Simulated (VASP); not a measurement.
# SrMg3 (P-6m2) in VASP: notebook, part 2 of 2

VASP 6.6.1. The steps go on from the part before.

### 3 Single point, PBEsol

The input, INCAR:

```
SYSTEM = SrMg3
PREC = Accurate
ENCUT = 520
EDIFF = 1E-6
ISMEAR = -1
SIGMA = 0.1
LREAL = .False.
LASPH = .True.
NELM = 60
ALGO = Normal
ISIF = 2
LWAVE = .False.
LCHARG = .False.
GGA = PS
NBANDS = 16
```

The input, KPOINTS:

```
Automatic mesh
0
Gamma
  8 8 2
  0 0 0
```

The input, POSCAR:

```
SrMg3
1.0
    3.5686820000      0.0000000000      0.0000000000
   -1.7843410000      3.0905690000      0.0000000000
    0.0000000000      0.0000000000     10.9423930000
Sr Mg
1 3
Direct
    0.6666666667      0.3333333333      0.5000000000
    0.6666666667      0.3333333333      0.0000000000
    0.0000000000      0.0000000000      0.2281800000
    0.0000000000      0.0000000000      0.7718200000
```

Potentials or basis: VASP PAW PBE potentials, release 64 (Sr_sv, Mg).

On the command line:

```bash
cat potpaw_PBE.64/Sr_sv/POTCAR potpaw_PBE.64/Mg/POTCAR > POTCAR
mpirun -np 1 vasp_std > vasp.out
```

OUTCAR:

```text
SYSTEM = SrMg3
   PREC = Accurate
   ENCUT = 520
   EDIFF = 1E-6
   ISMEAR = -1
   LREAL = .False.
   LASPH = .True.
   NELM = 60
   ISIF = 2
   GGA = PS

 ion  position               nearest neighbor table
   1  0.667  0.333  0.500-   3 3.62   4 3.62   3 3.62   4 3.62   3 3.62   4 3.62
   2  0.667  0.333  0.000-   3 3.24   4 3.24   3 3.24   4 3.24   3 3.24   4 3.24
   3  0.000  0.000  0.228-   2 3.24   2 3.24   2 3.24   1 3.62   1 3.62   1 3.62
   4  0.000  0.000  0.772-   2 3.24   2 3.24   2 3.24   1 3.62   1 3.62   1 3.62

  LATTYP: Found a hexagonal cell.
 ALAT       =     3.5686820000
 C/A-ratio  =     3.0662280921

  Lattice vectors:

 A1 = (   3.5686820000,   0.0000000000,   0.0000000000)
 A2 = (  -1.7843410000,   3.0905690000,   0.0000000000)
 A3 = (   0.0000000000,   0.0000000000,  10.9423930000)

Analysis of symmetry for initial positions (statically):
=====================================================================
 Subroutine PRICEL returns:
 Original cell was already a primitive cell.

 Routine SETGRP: Setting up the symmetry group for a
 hexagonal supercell.

 Subroutine GETGRP returns: Found 12 space group operations
 (whereof 12 operations were pure point group operations)
 out of a pool of 24 trial point group operations.

The static configuration has the point symmetry D_3h.

Analysis of symmetry for dynamics (positions and initial velocities):
=====================================================================
 Subroutine PRICEL returns:
 Original cell was already a primitive cell.

 Routine SETGRP: Setting up the symmetry group for a
 hexagonal supercell.

 Subroutine GETGRP returns: Found 12 space group operations
 (whereof 12 operations were pure point group operations)
 out of a pool of 24 trial point group operations.

The dynamic configuration has the point symmetry D_3h.

 Subroutine INISYM returns: Found 12 space group operations
[... 117 lines left out ...]
  volume/ion in A,a.u.               =      30.17       203.61
  Fermi-wavevector in a.u.,A,eV,Ry     =   0.834761  1.577469  9.480884  0.696825
  Thomas-Fermi vector in A             =   1.948206
   LORBIT       =      0    0 simple, 1 ext, 2 COOP (PROOUT), +10 PAW based schemes
   GGA     = PS    functional components
   LHFCALC =     F    Hartree Fock is set to
   AEXX    =    0.0000 exact exchange contribution
   IVDW    =     0    specifies the selected vdW correction
   LEPSILON=     F    determine dielectric tensor
   LRPA    =     F    only Hartree local field effects (RPA)
 non-spin polarized calculation
  energy-cutoff  :      520.00
  volume of cell :      120.69
 maximum number of plane-waves:      3317
 NGX is ok and might be reduce to    28
   NGX = 13   NGY = 13   NGZ = 41

 number of electron      16.0000000 magnetization

 Free energy of the ion-electron system (eV)
  ---------------------------------------------------
  ext. energy  EPLUGINS =         0.00000000
  ---------------------------------------------------
  free energy    TOTEN  =        -6.44997069 eV

  energy without entropy =       -6.35963877  energy(sigma->0) =       -6.40480473

 E-fermi :   1.9815     XC(G=0):  -8.1912

 val. band max:        1.9433330427   @ k =   0.1250   0.1250   0.0000
 cond. band min:       1.9957916117   @ k =   0.5000   0.0000   0.5000
 fundamental gap:      0.0524585690
 Fermi energy:         1.9814971558

 k-point     1 :       0.0000    0.0000    0.0000
  band No.  band energies     occupation
      1     -33.7893      2.00000
      2     -15.8211      2.00000
      3     -15.4869      2.00000
      4     -15.4869      2.00000
      5      -3.8265      2.00000
      6      -2.4254      2.00000
[... 357 lines left out ...]
      3     -15.9480      2.00000
      4     -15.6561      2.00000
      5       0.6185      2.00000
      6       0.8837      1.99997
[... 8 lines left out ...]
     15       5.0594      0.00000
     16       5.2643      0.00000

------------------------ aborting loop because EDIFF is reached ----------------------------------------

  FORCE on cell =-STRESS in cart. coord.  units (eV):
  Direction    XX          YY          ZZ          XY          YZ          ZX
  --------------------------------------------------------------------------------------
  -------------------------------------------------------------------------------------
  Total       -0.5992040     -0.5992039     -0.6114794     -0.0000000      0.0000000      0.0000000
  in kB       -7.9547522     -7.9547508     -8.1177149     -0.0000000      0.0000000      0.0000000
  external PRESSURE =      -8.0090727 kB  Pullay stress =       0.0000000 kB

 VOLUME and BASIS-vectors are now :
 -----------------------------------------------------------------------------
  energy-cutoff  :      520.00
  volume of cell :      120.69
      direct lattice vectors                 reciprocal lattice vectors
     3.568682000  0.000000000  0.000000000     0.280215497  0.161782507  0.000000000
    -1.784341000  3.090569000  0.000000000     0.000000000  0.323565013  0.000000000
     0.000000000  0.000000000 10.942393000     0.000000000  0.000000000  0.091387688

 POSITION                                       TOTAL-FORCE (eV/Angst)
 -----------------------------------------------------------------------------------
      1.78434      1.03019      5.47120        -0.000000      0.000000      0.000000
      1.78434      1.03019      0.00000        -0.000000     -0.000000      0.000000
      0.00000      0.00000      2.49684         0.000000      0.000000     -0.016597
      0.00000      0.00000      8.44556         0.000000      0.000000      0.016597
 -----------------------------------------------------------------------------------
    total drift:                               -0.000000      0.000000      0.000000

  FREE ENERGIE OF THE ION-ELECTRON SYSTEM (eV)
  ---------------------------------------------------
  free  energy   TOTEN  =        -6.4499706930 eV

  energy  without entropy=       -6.3596387741  energy(sigma->0) =       -6.40480473
```

OSZICAR:

```text
N       E                     dE             d eps       ncg     rms          rms(c)
DAV:   1     0.576170812703E+02    0.57617E+02   -0.61393E+03   640   0.785E+02
DAV:   2    -0.220001967893E+01   -0.59817E+02   -0.56687E+02   808   0.157E+02
DAV:   3    -0.695201135404E+01   -0.47520E+01   -0.46820E+01  1192   0.328E+01
DAV:   4    -0.702970465092E+01   -0.77693E-01   -0.77670E-01   720   0.431E+00
DAV:   5    -0.703213059820E+01   -0.24259E-02   -0.24257E-02  1056   0.554E-01    0.232E+01
DAV:   6    -0.653577642415E+01    0.49635E+00   -0.10777E+00   880   0.456E+00    0.497E+00
DAV:   7    -0.646421226540E+01    0.71564E-01   -0.28923E-01   792   0.191E+00    0.450E+00
DAV:   8    -0.645095754953E+01    0.13255E-01   -0.32424E-02   744   0.926E-01    0.103E+00
DAV:   9    -0.645002487762E+01    0.93267E-03   -0.23903E-03   928   0.250E-01    0.181E-01
DAV:  10    -0.644997404004E+01    0.50838E-04   -0.35688E-04   816   0.975E-02    0.331E-02
DAV:  11    -0.644997063917E+01    0.34009E-05   -0.47768E-05   744   0.302E-02    0.288E-02
DAV:  12    -0.644997069296E+01   -0.53790E-07   -0.23173E-06   840   0.712E-03
   1 F= -.64499707E+01 E0= -.64048047E+01  d E =-.903319E-01
```

stdout:

```text
POSCAR found type information on POSCAR SrMg
 POSCAR found :  2 types and       4 ions
 scaLAPACK will be used
 -----------------------------------------------------------------------------
|                                                                             |
|                                                                             |
|     You enforced a specific xc type in the INCAR file but a different       |
|     I HOPE YOU KNOW WHAT YOU ARE DOING!                                     |
|                                                                             |
 -----------------------------------------------------------------------------

 LDA part: xc-table for (Slater+PW92), standard interpolation
 POSCAR, INCAR and KPOINTS ok, starting setup
 FFT: planning ... GRIDC
 FFT: planning ... GRID_SOFT
 FFT: planning ... GRID
 WAVECAR not read
 entering main loop
```

It took 33 s on 1 thread of Intel Xeon Platinum 8488C (Sapphire Rapids), shared host; peak memory 0.25 GiB.

What came out:

```yaml
Free_energy: -6.4500 eV
Pressure: -0.8 GPa
Largest_force: 0.017 eV/Å
Band_gap_on_the_k_mesh: none (metal or under the smearing width)
```

Forces on the atoms (eV/Å):
```
Sr   0.000  0.000  0.000
Mg   0.000  0.000  0.000
Mg   0.000  0.000 -0.017
Mg   0.000  0.000  0.017
```

Caveat: the PAW data sets were made with another functional, which shifts forces and pressure a little.
